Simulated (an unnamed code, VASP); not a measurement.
## WC (Qusongite) in two plane-wave programs

Aim: how closely do two programs agree when they are given the same cell, functional and k mesh? The cell is taken from a series of runs on this material, whose earlier steps may have relaxed, scaled, displaced or heated it; both programs get it as it stands.

Calculated with the unnamed code; plane waves, with VASP 6.6.1 beside it; PBEsol.

## 1. The structure

The structure is hexagonal, space group P-6m2 (No. 187). Conventional cell: a = 2.950 Å, b = 2.950 Å, c = 2.866 Å, α = 90.00°, β = 90.00°, γ = 120.00°. W has 6 C at 2.23 Å nearest. Nearest to C lie 6 W at 2.23 Å. Farther neighbours are not listed.

Coordinates:

```xyz
2
Lattice="2.9505 0.0000 0.0000 -1.4752 2.5552 0.0000 0.0000 0.0000 2.8660" Properties=species:S:1:pos:R:3 pbc="T T T"
W     0.0000    0.0000    0.0000
C     1.4752    0.8517    1.4330
```

## 2. VASP: zone-centre phonons, PBEsol

Second derivatives magnify differences that forces hide, and they need a tight electronic threshold.

Lines of VASP's logs that name or quote its potential files are left out.

File INCAR:

```
SYSTEM = WC
PREC = Accurate
ENCUT = 600
EDIFF = 1E-08
NELM = 120
ISMEAR = 1
SIGMA = 0.2
LREAL = .FALSE.
ALGO = Normal
GGA = PS
NBANDS = 11
LASPH = .TRUE.
LORBIT = 11
LWAVE = .FALSE.
LCHARG = .FALSE.
ISIF = 2
IBRION = 8
GGA_COMPAT = .FALSE.
KPAR = 2
```

File POSCAR:

```
WC
1.0
    2.9504702624      0.0000000000      0.0000000000
   -1.4752351312      2.5551822003      0.0000000000
    0.0000000000      0.0000000000      2.8660008589
W C
1 1
Direct
    0.0000000000      0.0000000000      0.0000000000
    0.6666666667      0.3333333333      0.5000000000
```

File KPOINTS:

```
Automatic mesh
0
Gamma
18 18 16
0 0 0
```

PAW data sets: W and C (PBE family, release 64).

Started as:

```sh
$ mpirun -np 2 vasp_std
```

Numbers of over 12 decimals in the logs are rounded to 6 here.

Output:

```text
[banner, memory and clock lines left out]
running    2 mpi-ranks, on    1 nodes
 distrk:  each k-point on    1 cores,    2 groups
 distr:  one band on    1 cores,    1 groups

 POSCAR found type information on POSCAR W C
 POSCAR found :  2 types and       2 ions
|                                                                             |
|               ----> ADVICE to this user running VASP <----                  |
|                                                                             |
|     You enforced a specific xc type in the INCAR file but a different       |
|     [... a line on the potential file left out ...]
|     I HOPE YOU KNOW WHAT YOU ARE DOING!                                     |
|                                                                             |

 LDA part: xc-table for (Slater+PW92), standard interpolation
 POSCAR, INCAR and KPOINTS ok, starting setup
 FFT: planning ... GRIDC
 FFT: planning ... GRID_SOFT
 FFT: planning ... GRID
 WAVECAR not read
 entering main loop
       N       E                     dE             d eps       ncg     rms          rms(c)
DAV:   1     0.270931726573E+02    0.27093E+02   -0.54205E+03  7326   0.924E+02
DAV:   2    -0.246590116376E+02   -0.51752E+02   -0.49154E+02  8443   0.210E+02
DAV:   3    -0.269030193520E+02   -0.22440E+01   -0.22163E+01  9193   0.365E+01
DAV:   4    -0.269195343533E+02   -0.16515E-01   -0.16510E-01  8026   0.362E+00
DAV:   5    -0.269196059880E+02   -0.71635E-04   -0.71633E-04  8997   0.237E-01    0.320E+01
DAV:   6    -0.240588839070E+02    0.28607E+01   -0.13333E+01  8917   0.220E+01    0.101E+01
DAV:   7    -0.239668822490E+02    0.92002E-01   -0.69380E-01  7542   0.640E+00    0.782E+00
DAV:   8    -0.239237741856E+02    0.43108E-01   -0.13724E-01  8096   0.278E+00    0.207E+00
DAV:   9    -0.239177098728E+02    0.60643E-02   -0.15063E-02  7980   0.795E-01    0.131E-01
DAV:  10    -0.239175879254E+02    0.12195E-03   -0.86241E-04  8413   0.264E-01    0.166E-01
DAV:  11    -0.239175752130E+02    0.12712E-04   -0.83151E-05  8828   0.616E-02    0.716E-03
DAV:  12    -0.239175727695E+02    0.24435E-05   -0.61404E-06  8289   0.161E-02    0.159E-02
DAV:  13    -0.239175726931E+02    0.76365E-07   -0.10814E-06  9623   0.786E-03    0.980E-04
DAV:  14    -0.239175726791E+02    0.14058E-07   -0.32204E-08  7701   0.146E-03    0.124E-03
DAV:  15    -0.239175726912E+02   -0.12151E-07   -0.25264E-09  3912   0.437E-04    0.187E-04
DAV:  16    -0.239175726922E+02   -0.97384E-09   -0.22410E-10  3765   0.149E-04
   1 F= -.23917573E+02 E0= -.23917435E+02  d E =-.414119E-03
 Linear response reoptimize wavefunctions to high precision
DAV:   1    -0.239175726944E+02   -0.21705E-08   -0.36086E-11  4338   0.500E-05
DAV:   2    -0.239175726944E+02   -0.27285E-11   -0.30948E-12  3729   0.233E-05
 Linear response DOF=           4
 Linear response progress:
  Degree of freedom:   1/  4
       N       E                     dE             d eps       ncg     rms          rms(c)
RMM:   1    -0.109055194712E+00   -0.10906E+00   -0.88747E-02 64268   0.188E+00
RMM:   2    -0.106210951154E+00    0.28442E-02   -0.18203E-03 49579   0.342E-01    0.199E-01
RMM:   3    -0.105253899059E+00    0.95705E-03   -0.33704E-04 51634   0.112E-01    0.116E-01
RMM:   4    -0.104799628565E+00    0.45427E-03   -0.53364E-04 51577   0.141E-01    0.181E-02
RMM:   5    -0.104817885219E+00   -0.18257E-04    0.18643E-06 53549   0.165E-02    0.368E-03
RMM:   6    -0.104819834847E+00   -0.19496E-05   -0.19928E-07 53316   0.228E-03    0.131E-03
RMM:   7    -0.104819882137E+00   -0.47291E-07    0.46907E-08 52880   0.996E-04    0.114E-04
RMM:   8    -0.104818978441E+00    0.90370E-06   -0.35454E-07 54627   0.199E-04    0.220E-05
RMM:   9    -0.104818975109E+00    0.33324E-08   -0.19291E-08 56105   0.308E-05    0.556E-06
 first order change of Fermi-energy  -0.64098E-04
 force on displaced ion       1 direction 1 : -13.715   0.002   0.000
 Linear response progress:
  Degree of freedom:   2/  4
       N       E                     dE             d eps       ncg     rms          rms(c)
RMM:   1    -0.113774817236E+00   -0.11377E+00   -0.96252E-02 23637   0.194E+00
RMM:   2    -0.110055623352E+00    0.37192E-02   -0.22744E-03 17433   0.395E-01    0.168E-01
RMM:   3    -0.109404901506E+00    0.65072E-03   -0.21943E-04 18236   0.102E-01    0.934E-02
RMM:   4    -0.109270384670E+00    0.13452E-03   -0.37408E-04 17951   0.128E-01    0.137E-02
RMM:   5    -0.109287110366E+00   -0.16726E-04   -0.29759E-06 18944   0.135E-02    0.432E-03
RMM:   6    -0.109299377013E+00   -0.12267E-04   -0.63399E-08 18901   0.208E-03    0.109E-03
RMM:   7    -0.109300365736E+00   -0.98872E-06   -0.45959E-09 18541   0.673E-04    0.298E-04
RMM:   8    -0.109300144564E+00    0.22117E-06   -0.50867E-10 19309   0.213E-04    0.850E-05
RMM:   9    -0.109299604616E+00    0.53995E-06    0.45057E-09 19468   0.612E-05    0.618E-06
RMM:  10    -0.109299583275E+00    0.21341E-07    0.45956E-09 19827   0.981E-06    0.207E-06
RMM:  11    -0.109299581971E+00    0.13038E-08   -0.77836E-11 16234   0.212E-06    0.357E-07
 first order change of Fermi-energy  -0.35049E-03
 force on displaced ion       1 direction 3 :   0.000   0.000 -11.690
 Linear response progress:
  Degree of freedom:   3/  4
       N       E                     dE             d eps       ncg     rms          rms(c)
RMM:   1    -0.117073666088E+00   -0.11707E+00    0.39635E-02 75143   0.204E+00
RMM:   2    -0.114441036780E+00    0.26326E-02   -0.21985E-03 50454   0.432E-01    0.193E-01
RMM:   3    -0.114739659301E+00   -0.29862E-03   -0.38224E-04 48104   0.131E-01    0.103E-01
RMM:   4    -0.115426618808E+00   -0.68696E-03   -0.27566E-04 48044   0.105E-01    0.242E-02
RMM:   5    -0.115383391799E+00    0.43227E-04   -0.38557E-06 52574   0.178E-02    0.123E-03
RMM:   6    -0.115395567821E+00   -0.12176E-04   -0.24123E-07 52815   0.221E-03    0.421E-04
RMM:   7    -0.115392523404E+00    0.30444E-05   -0.12781E-08 53601   0.406E-04    0.786E-05
RMM:   8    -0.115392736431E+00   -0.21303E-06   -0.44575E-08 53328   0.695E-05    0.258E-05
RMM:   9    -0.115392621207E+00    0.11522E-06   -0.21489E-08 55911   0.165E-05    0.445E-06
RMM:  10    -0.115392598159E+00    0.23048E-07   -0.41034E-09 51777   0.360E-06    0.642E-07
RMM:  11    -0.115392598050E+00    0.10951E-09   -0.32176E-10 37071   0.148E-06    0.164E-07
 first order change of Fermi-energy   0.58637E-05
 force on displaced ion       2 direction 1 : -13.712   0.002   0.000
 Linear response progress:
  Degree of freedom:   4/  4
       N       E                     dE             d eps       ncg     rms          rms(c)
RMM:   1    -0.120414708069E+00   -0.12041E+00    0.53964E-02 26403   0.211E+00
RMM:   2    -0.118711379062E+00    0.17033E-02   -0.23746E-03 17907   0.457E-01    0.175E-01
RMM:   3    -0.118896961453E+00   -0.18558E-03   -0.69313E-04 17030   0.170E-01    0.862E-02
RMM:   4    -0.119718180962E+00   -0.82122E-03   -0.49709E-04 17461   0.130E-01    0.209E-02
RMM:   5    -0.119694558851E+00    0.23622E-04   -0.85223E-06 18394   0.210E-02    0.259E-03
RMM:   6    -0.119726609455E+00   -0.32051E-04   -0.67442E-07 17894   0.504E-03    0.468E-04
RMM:   7    -0.119726568797E+00    0.40658E-07   -0.23184E-08 18895   0.809E-04    0.246E-04
RMM:   8    -0.119724945420E+00    0.16234E-05   -0.60322E-09 18865   0.147E-04    0.316E-05
RMM:   9    -0.119724931663E+00    0.13757E-07   -0.98106E-10 19260   0.309E-05    0.788E-06
RMM:  10    -0.119724889315E+00    0.42347E-07   -0.46123E-09 19478   0.925E-06    0.813E-07
RMM:  11    -0.119724892722E+00   -0.34063E-08   -0.17908E-10 14801   0.183E-06    0.444E-07
 first order change of Fermi-energy   0.24576E-03
 force on displaced ion       2 direction 3 :  -0.000   0.000 -11.687
 Linear response finished
```

From OUTCAR (step 2):

```text
ion  position               nearest neighbor table
   1  0.000  0.000  0.000-   2 2.23   2 2.23   2 2.23   2 2.23   2 2.23   2 2.23
   2  0.667  0.333  0.500-   1 2.23   1 2.23   1 2.23   1 2.23   1 2.23   1 2.23

  LATTYP: Found a hexagonal cell.
 ALAT       =     2.9504702624
 C/A-ratio  =     0.9713708677

 Subroutine GETGRP returns: Found 12 space group operations
 (whereof 12 operations were pure point group operations)

The static configuration has the point symmetry D_3h.

 Found    333 irreducible k-points:

   k-points           NKPTS =    333   k-points in BZ     NKDIM =    333   number of bands    NBANDS=     11

   dimension x,y,z NGX =    24 NGY =   24 NGZ =   24
   dimension x,y,z NGXF=    48 NGYF=   48 NGZF=   48

   ENCUT  =  600.0 eV  44.10 Ry    6.64 a.u.   5.89  5.89  5.72*2*pi/ulx,y,z

   NELECT =      10.0000    total number of electrons

 k-points in reciprocal lattice and weights: Automatic mesh
   0.00000000  0.00000000  0.00000000       0.000
   0.05555556  0.00000000  0.00000000       0.001
   0.11111111  0.00000000  0.00000000       0.001
   0.16666667  0.00000000  0.00000000       0.001
   0.22222222 -0.00000000  0.00000000       0.001
   0.27777778 -0.00000000  0.00000000       0.001
   0.33333333 -0.00000000  0.00000000       0.001
   0.38888889 -0.00000000  0.00000000       0.001
   0.44444444 -0.00000000  0.00000000       0.001
[...]
0.33333333  0.27777778  0.50000000       0.002
   0.33333333  0.33333333  0.50000000       0.000

 average (electrostatic) potential at core
       1 -37.6800       2 -46.8199

  Total       -2.5567338     -2.5567338     -2.5449476      0.0000000      0.0000000      0.0000000
  in kB     -189.5861780   -189.5861780   -188.7122076      0.0000000      0.0000000      0.0000000
  external PRESSURE =    -189.2948545 kB  Pullay stress =       0.0000000 kB

  energy-cutoff  :      600.00
  volume of cell :       21.61
      direct lattice vectors                 reciprocal lattice vectors
     2.950470262  0.000000000  0.000000000     0.338929022  0.195680762  0.000000000
    -1.475235131  2.555182200  0.000000000     0.000000000  0.391361524  0.000000000
     0.000000000  0.000000000  2.866000859     0.000000000  0.000000000  0.348918249

 POSITION                                       TOTAL-FORCE (eV/Angst)
 -----------------------------------------------------------------------------------
      0.00000      0.00000      0.00000         0.000000     -0.000000      0.000000
      1.47524      0.85173      1.43300        -0.000000      0.000000      0.000000
 -----------------------------------------------------------------------------------
    total drift:                               -0.000000      0.000000      0.000000

 Eigenvectors and eigenvalues of the dynamical matrix
 ----------------------------------------------------

   1 f  =   17.240511 THz   108.325326 2PiTHz  575.081549 cm-1    71.300993 meV
             X         Y         Z           dx          dy          dz
      0.000000  0.000000  0.000000    -0.247664   -0.000000    0.000000
      1.475235  0.851727  1.433000     0.968846   -0.000000    0.000000

   2 f  =   17.240511 THz   108.325326 2PiTHz  575.081549 cm-1    71.300993 meV
             X         Y         Z           dx          dy          dz
      0.000000  0.000000  0.000000    -0.000000    0.247664    0.000000
      1.475235  0.851727  1.433000     0.000000   -0.968846    0.000000

   3 f  =   15.916848 THz   100.008507 2PiTHz  530.928910 cm-1    65.826766 meV
             X         Y         Z           dx          dy          dz
      0.000000  0.000000  0.000000     0.000000   -0.000000   -0.247671
      1.475235  0.851727  1.433000     0.000000    0.000000    0.968844

   4 f/i=    0.000486 THz     0.003052 2PiTHz    0.016200 cm-1     0.002009 meV
             X         Y         Z           dx          dy          dz
      0.000000  0.000000  0.000000     0.000000   -0.968846    0.000000
      1.475235  0.851727  1.433000     0.000000   -0.247664    0.000000

   5 f/i=    0.000486 THz     0.003052 2PiTHz    0.016200 cm-1     0.002009 meV
             X         Y         Z           dx          dy          dz
      0.000000  0.000000  0.000000    -0.968846   -0.000000    0.000000
      1.475235  0.851727  1.433000    -0.247664   -0.000000    0.000000

   6 f/i=    0.000557 THz     0.003501 2PiTHz    0.018584 cm-1     0.002304 meV
             X         Y         Z           dx          dy          dz
      0.000000  0.000000  0.000000     0.000000   -0.000000   -0.968844
      1.475235  0.851727  1.433000     0.000000    0.000000   -0.247671

 ELASTIC MODULI CONTR FROM IONIC RELAXATION (kBar)
 Direction    XX          YY          ZZ          XY          YZ          ZX
 --------------------------------------------------------------------------------
 XX         -76.3215     76.3215      0.0000     -0.0000      0.0000      0.0000
 YY          76.3215    -76.3215      0.0000      0.0000      0.0000      0.0000
 ZZ           0.0000      0.0000      0.0000      0.0000      0.0000      0.0000
 XY          -0.0000      0.0000      0.0000    -76.3215      0.0000      0.0000
 YZ           0.0000      0.0000      0.0000      0.0000      0.0000      0.0000
 ZX           0.0000      0.0000      0.0000      0.0000      0.0000      0.0000
 --------------------------------------------------------------------------------
```

(Part 1 of 2 ends here.)

[Lines on the potential files, build, host, timing and source positions are cut from VASP's logs without a mark.]

[Logs are printed without paths, hosts, clocks, repeated set-up lines and the standing remarks that a program may print on its own settings, such as how far it seeks lower states.]

[Hosts, paths, dates, database ids (printed as entryN), source tags and the programs' standing remarks are cut or masked in the printed files.]

[VASP runs that did not converge can be left out without a line of their own.]
